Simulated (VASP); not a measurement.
# ScGa3 with LDA: from relaxation to properties, part 2 of 5

How well does LDA reproduce what experiment finds for ScGa3? The cell is relaxed first, and properties follow on it. The start is a cell from a database of measured crystal structures.

VASP 6.6.1; LDA; plane waves and PAW (Sc_sv, Ga_d).

Still holding for the runs below: The k-mesh is coarse for a metal.

So far. Step 3 (Full relaxation (LDA)): It ends with forces that vanish by symmetry and a pressure of -0.05 GPa. The volume lies -7.4 % from that of the database's start, part of which can be the thermal and zero-point expansion of its experiment. LDA is known to overbind. The relaxed cell has a = 3.992 Å (conventional setting).

**4. Second relaxation**

The basis stayed that of the start cell while the cell moved. A rerun from the cell reached resets it; the error of the finite cutoff stays.

File INCAR:

```
SYSTEM = ScGa3
PREC = Accurate
ENCUT = 400
EDIFF = 1E-06
NELM = 100
ISMEAR = 1
SIGMA = 0.2
LREAL = .FALSE.
ALGO = Normal
GGA = CA
NBANDS = 31
LASPH = .TRUE.
LORBIT = 11
LWAVE = .FALSE.
LCHARG = .FALSE.
KPAR = 4
IBRION = 2
NSW = 60
ISIF = 3
EDIFFG = -0.01
```

File POSCAR:

```
ScGa3
1.0
    3.9918721828      0.0000000000      0.0000000000
    0.0000000000      3.9918721828      0.0000000000
    0.0000000000      0.0000000000      3.9918721828
Sc Ga
1 3
Direct
    0.0000000000      0.0000000000      0.0000000000
    0.0000000000      0.5000000000      0.5000000000
    0.5000000000      0.0000000000      0.5000000000
    0.5000000000      0.5000000000      0.0000000000
```

File KPOINTS:

```
Automatic mesh
0
Gamma
7 7 7
0 0 0
```

PAW data sets: Sc_sv and Ga_d (LDA family, release 64).

On the command line:

```console
mpirun -np 4 vasp_std
```

Log:

```text
[... set-up lines as in an earlier step ...]
 entering main loop
       N       E                     dE             d eps       ncg     rms          rms(c)
DAV:   1     0.372819499185E+03    0.37282E+03   -0.20201E+04  1264   0.248E+03
DAV:   2     0.213939762277E+02   -0.35143E+03   -0.34434E+03  1248   0.582E+02
DAV:   3    -0.197219265197E+02   -0.41116E+02   -0.40385E+02  1669   0.172E+02
DAV:   4    -0.208404096512E+02   -0.11185E+01   -0.10877E+01  1605   0.291E+01
DAV:   5    -0.208727019273E+02   -0.32292E-01   -0.32278E-01  1637   0.541E+00    0.925E+00
DAV:   6    -0.199252314387E+02    0.94747E+00   -0.32988E+00  1674   0.160E+01    0.321E+00
DAV:   7    -0.198453551666E+02    0.79876E-01   -0.19300E-01  1698   0.445E+00    0.196E+00
DAV:   8    -0.198165260071E+02    0.28829E-01   -0.70059E-02  1696   0.203E+00    0.250E-01
DAV:   9    -0.198152160857E+02    0.13099E-02   -0.10523E-02  1625   0.124E+00    0.875E-02
DAV:  10    -0.198151562845E+02    0.59801E-04   -0.11499E-03  1861   0.354E-01    0.652E-02
DAV:  11    -0.198150987549E+02    0.57530E-04   -0.44158E-04  1731   0.224E-01    0.136E-02
DAV:  12    -0.198150984240E+02    0.33094E-06   -0.38202E-05  1817   0.584E-02    0.690E-03
DAV:  13    -0.198150976988E+02    0.72525E-06   -0.26262E-06  1197   0.149E-02
   1 F= -.19815098E+02 E0= -.19811862E+02  d E =-.198151E+02
 curvature:   0.00 expect dE= 0.000E+00 dE for cont linesearch  0.000E+00
 trial: gam= 0.00000 g(F)=  0.000E+00 g(S)=  0.156E-04 ort = 0.000E+00 (trialstep = 0.100E+01)
 search vector abs. value=  0.156E-04
 reached required accuracy - stopping structural energy minimisation
```

Wall time 11 s (4 MPI ranks of Intel Xeon Platinum 8488C (Sapphire Rapids), shared host); peak memory 0.6 GiB; 43 s of CPU time.

OUTCAR, selected parts (step 4):

```text
  LATTYP: Found a simple cubic cell.
 ALAT       =     3.9918721828

The static configuration has the point symmetry O_h .

 Found     20 irreducible k-points:

   ENCUT  =  400.0 eV  29.40 Ry    5.42 a.u.   6.51  6.51  6.51*2*pi/ulx,y,z

   NELECT =      50.0000    total number of electrons

 E-fermi :   6.9125

 k-point     1 :       0.0000    0.0000    0.0000
  band No.  band energies     occupation
    ...
     21       3.7020      2.00000
     22       3.7020      2.00000
     23       4.8520      2.00000
     24       4.8520      2.00000
     25       4.8520      2.00000
     26       8.7708     -0.00000
     27       8.7708     -0.00000
     28       8.7708     -0.00000
     29      10.2226     -0.00000
     30      10.8356     -0.00000
    ...

 k-point     2 :       0.1429    0.0000    0.0000
  band No.  band energies     occupation
    ...
     21       2.2910      2.00000
     22       3.8647      2.00000
     23       4.9086      2.00000
     24       4.9086      2.00000
     25       5.9441      2.00000
     26       8.6088     -0.00000
     27       8.6088     -0.00000
     28       8.7908     -0.00000
     29       9.5553     -0.00000
     30      10.5969     -0.00000
    ...

  Total       -0.0207726     -0.0207726     -0.0207726      0.0000000      0.0000000     -0.0000000
  in kB       -0.5232036     -0.5232036     -0.5232036      0.0000000      0.0000000     -0.0000000
  external PRESSURE =      -0.5232036 kB  Pullay stress =       0.0000000 kB

  energy-cutoff  :      400.00
  volume of cell :       63.61
      direct lattice vectors                 reciprocal lattice vectors
     3.991872183  0.000000000  0.000000000     0.250509023  0.000000000  0.000000000
     0.000000000  3.991872183  0.000000000     0.000000000  0.250509023  0.000000000
     0.000000000  0.000000000  3.991872183     0.000000000  0.000000000  0.250509023

 POSITION                                       TOTAL-FORCE (eV/Angst)
 -----------------------------------------------------------------------------------
      0.00000      0.00000      0.00000         0.000000      0.000000      0.000000
      0.00000      1.99594      1.99594         0.000000      0.000000      0.000000
      1.99594      0.00000      1.99594         0.000000      0.000000      0.000000
      1.99594      1.99594      0.00000         0.000000      0.000000      0.000000
 -----------------------------------------------------------------------------------
    total drift:                                0.000000      0.000000      0.000000

  FREE ENERGIE OF THE ION-ELECTRON SYSTEM (eV)
  ---------------------------------------------------
  free  energy   TOTEN  =       -19.8150976988 eV

  energy  without entropy=      -19.8053904297  energy(sigma->0) =      -19.81186194

 total charge
# of ion       s       p       d       tot
------------------------------------------
    1        2.181   6.146   1.336   9.664
    2        0.948   0.802   9.973  11.723
    3        0.948   0.802   9.973  11.723
    4        0.948   0.802   9.973  11.723
--------------------------------------------------
tot          5.025   8.554  31.255  44.834

[... 5 parts as in an earlier step ...]

[... 6 further parts left out ...]
```

Little changed from the start: no atom moved by 0.005 Å and no cell edge by 0.1 %.

This step gave:

```yaml
free_energy_toten: -19.82 eV
energy_at_zero_smearing: -19.81 eV
fermi_energy: 6.912 eV
pressure: -0.05232 GPa
scf_cycles_over_all_ionic_steps: 13
```

It ends with forces that vanish by symmetry and a pressure of -0.05 GPa. The volume moved by under 0.01 %: the run met its threshold at the first step.

**5. Single point with fields (LDA)**

A single point on the relaxed cell gives a clean self-consistent state, with density, ELF and potential written out.

INCAR, as its differences from that of step 4:

```diff
@@ -14,7 +14,5 @@
 LWAVE = .FALSE.
-LCHARG = .FALSE.
-KPAR = 4
-IBRION = 2
-NSW = 60
-ISIF = 3
-EDIFFG = -0.01
+LCHARG = .TRUE.
+ISIF = 2
+LELF = .TRUE.
+LVHAR = .TRUE.
```

POSCAR is that of step 4.

KPOINTS is that of step 4.

On the command line:

```console
mpirun -np 4 vasp_std
```

Log:

```text
[banner, memory and clock lines left out]
running    4 mpi-ranks, on    1 nodes
 distrk:  each k-point on    4 cores,    1 groups
 distr:  one band on    1 cores,    4 groups

 POSCAR found type information on POSCAR ScGa
 POSCAR found :  2 types and       4 ions
 LDA part: xc-table for (Slater(with rela. corr.)+CA(PZ))
 , standard interpolation
|                                                                             |
|           W    W    AA    RRRRR   N    N  II  N    N   GGGG   !!!           |
|           W    W   A  A   R    R  NN   N  II  NN   N  G    G  !!!           |
|           W    W  A    A  R    R  N N  N  II  N N  N  G       !!!           |
|           W WW W  AAAAAA  RRRRR   N  N N  II  N  N N  G  GGG   !            |
|           WW  WW  A    A  R   R   N   NN  II  N   NN  G    G                |
|           W    W  A    A  R    R  N    N  II  N    N   GGGG   !!!           |
|                                                                             |
|     The number of bands has been changed from the values supplied in        |
|     The orbitals not found in the WAVECAR file will be initialized with     |
|     random numbers, which is usually adequate. For correlated               |
|     calculations, however, you should redo the groundstate calculation.     |
|     I found NBANDS = 31. Now, NBANDS = 32.                                  |
|                                                                             |

 POSCAR, INCAR and KPOINTS ok, starting setup
 FFT: planning ... GRIDC
 FFT: planning ... GRID_SOFT
 FFT: planning ... GRID
 WAVECAR not read
 entering main loop
       N       E                     dE             d eps       ncg     rms          rms(c)
DAV:   1     0.376509119253E+03    0.37651E+03   -0.20038E+04  1312   0.239E+03
DAV:   2     0.207572918767E+02   -0.35575E+03   -0.34714E+03  1296   0.572E+02
DAV:   3    -0.198130362119E+02   -0.40570E+02   -0.39780E+02  1744   0.168E+02
DAV:   4    -0.208417738786E+02   -0.10287E+01   -0.10196E+01  1608   0.284E+01
DAV:   5    -0.208729476201E+02   -0.31174E-01   -0.31170E-01  1752   0.531E+00    0.925E+00
DAV:   6    -0.199251120208E+02    0.94784E+00   -0.31041E+00  1696   0.155E+01    0.319E+00
DAV:   7    -0.198455265760E+02    0.79585E-01   -0.18860E-01  1744   0.431E+00    0.197E+00
DAV:   8    -0.198165831746E+02    0.28943E-01   -0.69236E-02  1728   0.200E+00    0.254E-01
DAV:   9    -0.198152195745E+02    0.13636E-02   -0.10742E-02  1688   0.122E+00    0.888E-02
DAV:  10    -0.198151670960E+02    0.52479E-04   -0.12092E-03  1864   0.354E-01    0.687E-02
DAV:  11    -0.198150985032E+02    0.68593E-04   -0.44610E-04  1776   0.220E-01    0.131E-02
DAV:  12    -0.198150982237E+02    0.27953E-06   -0.32925E-05  1808   0.524E-02    0.596E-03
DAV:  13    -0.198150977621E+02    0.46160E-06   -0.12835E-06  1056   0.113E-02
   1 F= -.19815098E+02 E0= -.19811862E+02  d E =-.970616E-02
```

Run time: 11 s. Hardware: 4 MPI ranks; peak memory 0.48 GiB; 43 s of CPU time.

Parts of OUTCAR (step 5):

```text
   k-points           NKPTS =     20   k-points in BZ     NKDIM =     20   number of bands    NBANDS=     32

   NELECT =      50.0000    total number of electrons

 E-fermi :   6.9124

 k-point     1 :       0.0000    0.0000    0.0000
  band No.  band energies     occupation
    ...
     21       3.7020      2.00000
     22       3.7020      2.00000
     23       4.8520      2.00000
     24       4.8520      2.00000
     25       4.8520      2.00000
     26       8.7706     -0.00000
     27       8.7706     -0.00000
     28       8.7706     -0.00000
     29      10.2226     -0.00000
     30      10.8355     -0.00000
    ...

  Total       -0.0188702     -0.0188702     -0.0188702      0.0000000     -0.0000000      0.0000000
  in kB       -0.4752885     -0.4752885     -0.4752885      0.0000000     -0.0000000      0.0000000
  external PRESSURE =      -0.4752885 kB  Pullay stress =       0.0000000 kB

  FREE ENERGIE OF THE ION-ELECTRON SYSTEM (eV)
  ---------------------------------------------------
  free  energy   TOTEN  =       -19.8150977621 eV

  energy  without entropy=      -19.8053916059  energy(sigma->0) =      -19.81186238

[... 9 parts as in an earlier step ...]

[... 8 further parts left out ...]
```

This step gave:

| Quantity | Value |
| --- | --- |
| SCF cycles | 13 |
| bands | 32 |
| pressure | -0.04753 GPa |

Valence electrons inside each PAW sphere by angular momentum. Sphere charges, by row:

```tsv
atom	s (e)	p (e)	d (e)	tot (e)
Sc1	2.181	6.146	1.336	9.664
Ga2	0.948	0.802	9.973	11.72
Ga3	0.948	0.802	9.973	11.72
Ga4	0.948	0.802	9.973	11.72
```

ELF in the ac plane at fractional y = 0.000, with atoms of Sc and Ga within 0.2 Å of it. It is the smooth field of the valence electrons, not physical close to the nuclei.

Ten even steps from '_' (0.08) to '@' (0.85), each cell a mean:
```
@@@@##::__..::--::____==%%@@
%%##++..__::====--::__::**%%
--::..__::========--::__..--
____..::--------------::____
__..--==--::..__..----==::..
::--====--..______::--====::
::--==----..__..__..--====--
..::--==--::____..----==--..
____..--------::--------..__
::..__..------------::..__..
##**--__..--======::__..==**
@@%%**::__..----::..__--##@@
@@@@##--____::::::____==%%@@
```
Columns run along a (4.0 Å), rows up along c (4.0 Å). Atoms in or near the plane, at fractional coordinates: Sc at (0.00, 0.00), Ga at (0.50, 0.50).

Valence density in the ac plane at fractional y = 0.000, with atoms of Sc and Ga within 0.2 Å of it. It is the smooth field of the valence electrons, not physical close to the nuclei.

Ten even steps from '0' (0 e/Å³) to '9' (15 e/Å³), each cell a mean:
```
53100000000024
21000000000001
00000000000000
00000000000000
00000133200000
00000368610000
00000379620000
00000145310000
00000011000000
00000000000000
10000000000001
43100000000013
64100000000025
```
Columns run along a (4.0 Å), rows up along c (4.0 Å). Atoms in or near the plane, at fractional coordinates: Sc at (0.00, 0.00), Ga at (0.50, 0.50).

Electrostatic potential energy in the ac plane at fractional y = 0.000, with atoms of Sc and Ga within 0.2 Å of it. With pseudopotentials it is smooth inside the atoms' cores, unlike the true potential.

Ten even steps from '_' (-47 eV) to '@' (2 eV), each cell a mean:
```
----++##%%@@@@@@@@@@%%**==--
==++**##@@@@@@@@@@@@%%##++==
**##%%%%@@@@@@%%@@@@@@%%##**
%%%%@@@@%%##**++**%%@@@@%%%%
@@@@@@@@##==....::++%%@@@@@@
@@@@@@%%++..______--##@@@@@@
@@@@@@%%++..______::**@@@@@@
@@@@@@@@**--..__..==##@@@@@@
@@@@@@@@%%**==--==##%%@@@@@@
####%%%%@@%%%%%%%%@@@@%%%%##
++++##%%@@@@@@@@@@@@%%%%**++
--==++##%%@@@@@@@@@@%%**====
----==**%%@@@@@@@@@@%%**==--
```
Columns run along a (4.0 Å; values clipped at the 3rd and 97th percentile), rows up along c (4.0 Å). Atoms in or near the plane, at fractional coordinates: Sc at (0.00, 0.00), Ga at (0.50, 0.50).

In this run the pressure is -0.05 GPa, small enough to go on; single stress components reach 0.05 GPa.

**6. Band structure (LDA)**

Levels along the symmetry lines show where the bands peak and cross; KPOINTS_OPT computes them in the converged potential.

File INCAR:

```
SYSTEM = ScGa3
PREC = Accurate
ENCUT = 400
EDIFF = 1E-06
NELM = 100
ISMEAR = 1
SIGMA = 0.2
LREAL = .FALSE.
ALGO = Normal
GGA = CA
NBANDS = 39
LASPH = .TRUE.
LORBIT = 11
LWAVE = .FALSE.
LCHARG = .FALSE.
KPAR = 4
```

POSCAR is that of step 5.

KPOINTS is that of step 5.

File KPOINTS_OPT:

```
Line mode
16
Line-mode
Reciprocal
  0.00000000   0.00000000   0.00000000 GAMMA
  0.00000000   0.50000000   0.00000000 X

  0.00000000   0.50000000   0.00000000 X
  0.50000000   0.50000000   0.00000000 M

  0.50000000   0.50000000   0.00000000 M
  0.00000000   0.00000000   0.00000000 GAMMA

  0.00000000   0.00000000   0.00000000 GAMMA
  0.50000000   0.50000000   0.50000000 R

  0.50000000   0.50000000   0.50000000 R
  0.00000000   0.50000000   0.00000000 X

  0.50000000   0.50000000   0.00000000 M
  0.50000000   0.50000000   0.50000000 R
```

On the command line:

```console
mpirun -np 4 vasp_std
```

Log:

```text
[... set-up lines as in an earlier step ...]
 entering main loop
       N       E                     dE             d eps       ncg     rms          rms(c)
DAV:   1     0.388617135103E+03    0.38862E+03   -0.18494E+04  1687   0.198E+03
DAV:   2     0.277200562598E+02   -0.36090E+03   -0.34383E+03  1560   0.504E+02
DAV:   3    -0.194406906736E+02   -0.47161E+02   -0.46398E+02  1840   0.147E+02
DAV:   4    -0.208287663042E+02   -0.13881E+01   -0.13828E+01  2012   0.296E+01
DAV:   5    -0.208718759697E+02   -0.43110E-01   -0.43103E-01  1958   0.522E+00    0.925E+00
DAV:   6    -0.199274963045E+02    0.94438E+00   -0.15339E+00  2131   0.127E+01    0.319E+00
DAV:   7    -0.198445305920E+02    0.82966E-01   -0.13524E-01  2220   0.344E+00    0.195E+00
DAV:   8    -0.198166939733E+02    0.27837E-01   -0.47869E-02  2181   0.159E+00    0.264E-01
DAV:   9    -0.198152744425E+02    0.14195E-02   -0.93062E-03  2075   0.101E+00    0.100E-01
DAV:  10    -0.198152881069E+02   -0.13664E-04   -0.14600E-03  2188   0.359E-01    0.962E-02
DAV:  11    -0.198150980164E+02    0.19009E-03   -0.55852E-04  2091   0.229E-01    0.112E-02
DAV:  12    -0.198150976581E+02    0.35831E-06   -0.22863E-05  2249   0.380E-02    0.287E-03
DAV:  13    -0.198150976946E+02   -0.36449E-07   -0.83546E-07  1145   0.815E-03
   1 F= -.19815098E+02 E0= -.19811860E+02  d E =-.971190E-02
 Start KPOINTS_OPT (optional k-point list driver)
k-point batch [1-20\96]
       N       E                     dE             ncg
DAV:   1    -0.957545869578E+02   -0.12413E+05     1695
DAV:   2    -0.732570991152E+04   -0.72300E+04     1560
DAV:   3    -0.827555607926E+04   -0.94985E+03     1770
DAV:   4    -0.830455105786E+04   -0.28995E+02     2053
DAV:   5    -0.830535046500E+04   -0.79941E+00     1972
DAV:   6    -0.830538229468E+04   -0.31830E-01     2181
DAV:   7    -0.830538271324E+04   -0.41856E-03     2004
DAV:   8    -0.830538272308E+04   -0.98435E-05     1844
DAV:   9    -0.830538272330E+04   -0.21431E-06     1081
[...]
k-point batch [81-96\96]
       N       E                     dE             ncg
DAV:   1     0.406263585034E+04   -0.26025E+05     1378
DAV:   2    -0.163586382596E+04   -0.56985E+04     1248
DAV:   3    -0.235185954477E+04   -0.71600E+03     1412
DAV:   4    -0.237186829892E+04   -0.20009E+02     1547
DAV:   5    -0.237259222479E+04   -0.72393E+00     1633
DAV:   6    -0.237262221986E+04   -0.29995E-01     1692
DAV:   7    -0.237262274932E+04   -0.52946E-03     1723
DAV:   8    -0.237262275766E+04   -0.83417E-05     1327
DAV:   9    -0.237262275788E+04   -0.21495E-06      953
```

Run time: 37 s. Hardware: 4 MPI ranks; peak memory 0.74 GiB.

Parts of OUTCAR (step 6):

```text
   k-points           NKPTS =     20   k-points in BZ     NKDIM =     20   number of bands    NBANDS=     39

   NELECT =      50.0000    total number of electrons

 E-fermi :   6.9126

 k-point     1 :       0.0000    0.0000    0.0000
  band No.  band energies     occupation
    ...
     21       3.7021      2.00000
     22       3.7021      2.00000
     23       4.8519      2.00000
     24       4.8519      2.00000
     25       4.8519      2.00000
     26       8.7713     -0.00000
     27       8.7713     -0.00000
     28       8.7713     -0.00000
     29      10.2226     -0.00000
     30      10.8361     -0.00000
    ...

  Total       -0.0395750     -0.0395750     -0.0395750      0.0000000     -0.0000000      0.0000000
  in kB       -0.9967849     -0.9967849     -0.9967849      0.0000000     -0.0000000      0.0000000
  external PRESSURE =      -0.9967849 kB  Pullay stress =       0.0000000 kB

  FREE ENERGIE OF THE ION-ELECTRON SYSTEM (eV)
  ---------------------------------------------------
  free  energy   TOTEN  =       -19.8150976946 eV

  energy  without entropy=      -19.8053857979  energy(sigma->0) =      -19.81186040

[... 8 parts as in an earlier step ...]

[... 9 further parts left out ...]
```

Spin-orbit coupling is off here; it would split degenerate levels.

Numbers from this step:

```yaml
bands: 39
fermi_energy: 6.913 eV
pressure: -0.09968 GPa
```

Electronic bands along the path, in eV, zero at the Fermi level; # counts the bands kept in this run:

```tsv
point	#3	#4	#5	#6	#7	#8	#9	#10
Γ	-3.21	-2.06	-2.06	-2.06	1.86	1.86	1.86	3.31
0.47 of the way	-2.78	-1.93	-1.93	-0.17	1.55	1.56	1.56	1.91
X	-1.81	-1.81	-1.32	-1.02	1.61	1.61	1.97	2.05
0.47 of the way	-4.44	-2.53	-1.37	0.17	1.07	1.17	2.27	2.38
M	-6.67	-4.58	-0.50	-0.50	1.46	2.09	2.43	2.46
0.47 of the way	-5.43	-1.57	-1.53	-0.21	0.31	1.52	2.88	3.17
Γ	-3.21	-2.06	-2.06	-2.06	1.86	1.86	1.86	3.31
0.53 of the way	-5.43	-4.00	-1.44	-1.44	0.86	2.35	2.35	3.07
R	-5.82	-4.85	-3.16	-3.16	-3.16	2.71	2.71	2.72
0.47 of the way	-4.90	-3.10	-2.60	-2.22	-0.17	2.44	2.80	3.18
X	-1.81	-1.81	-1.32	-1.02	1.61	1.61	1.97	2.05
jump to M	-6.67	-4.58	-0.50	-0.50	1.46	2.09	2.43	2.46
0.53 of the way	-6.29	-3.90	-2.46	-2.05	-2.05	2.58	2.60	3.93
R	-5.82	-4.85	-3.16	-3.16	-3.16	2.71	2.71	2.72
```

Of the projections kept (Sc, Ga), the largest for each band there, as a share of the weight inside these atoms' spheres; weight between the spheres isn't counted:

```tsv
point	#3	#4	#5	#6	#7	#8	#9	#10
Γ	Ga 0.74	Ga 0.90	Ga 0.90	Ga 0.90	Sc 0.92	Sc 0.92	Sc 0.92	Ga 0.55
X	Ga 0.60	Ga 0.60	Sc 0.64	Ga 1.00	Ga 0.84	Ga 0.84	Sc 0.95	Sc 0.85
M	Ga 0.92	Ga 0.64	Sc 0.61	Sc 0.61	Ga 0.59	Ga 1.00	Sc 0.95	Sc 0.94
Γ	Ga 0.74	Ga 0.90	Ga 0.90	Ga 0.90	Sc 0.92	Sc 0.92	Sc 0.92	Ga 0.55
R	Ga 0.87	Ga 1.00	Ga 0.80	Ga 0.80	Ga 0.80	Sc 0.98	Sc 0.98	Sc 0.71
X	Ga 0.60	Ga 0.60	Sc 0.64	Ga 1.00	Ga 0.84	Ga 0.84	Sc 0.95	Sc 0.85
```

There is no gap at this level.

(Part 2 of 5 ends here.)

[Lines on the potential files, build, host, timing and source positions are cut from VASP's logs without a mark.]

[Logs are printed without paths, hosts, clocks, repeated set-up lines and the standing remarks that a program may print on its own settings, such as how far it seeks lower states.]

[Hosts, paths, dates, database ids (printed as entryN), source tags and the programs' standing remarks are cut or masked in the printed files.]

[A measured line is paired with the nearest computed mode of its activity, which favours agreement.]

[In band tables of VASP the shares of atoms and orbitals are scaled to a sum of 1 inside the atoms' spheres.]
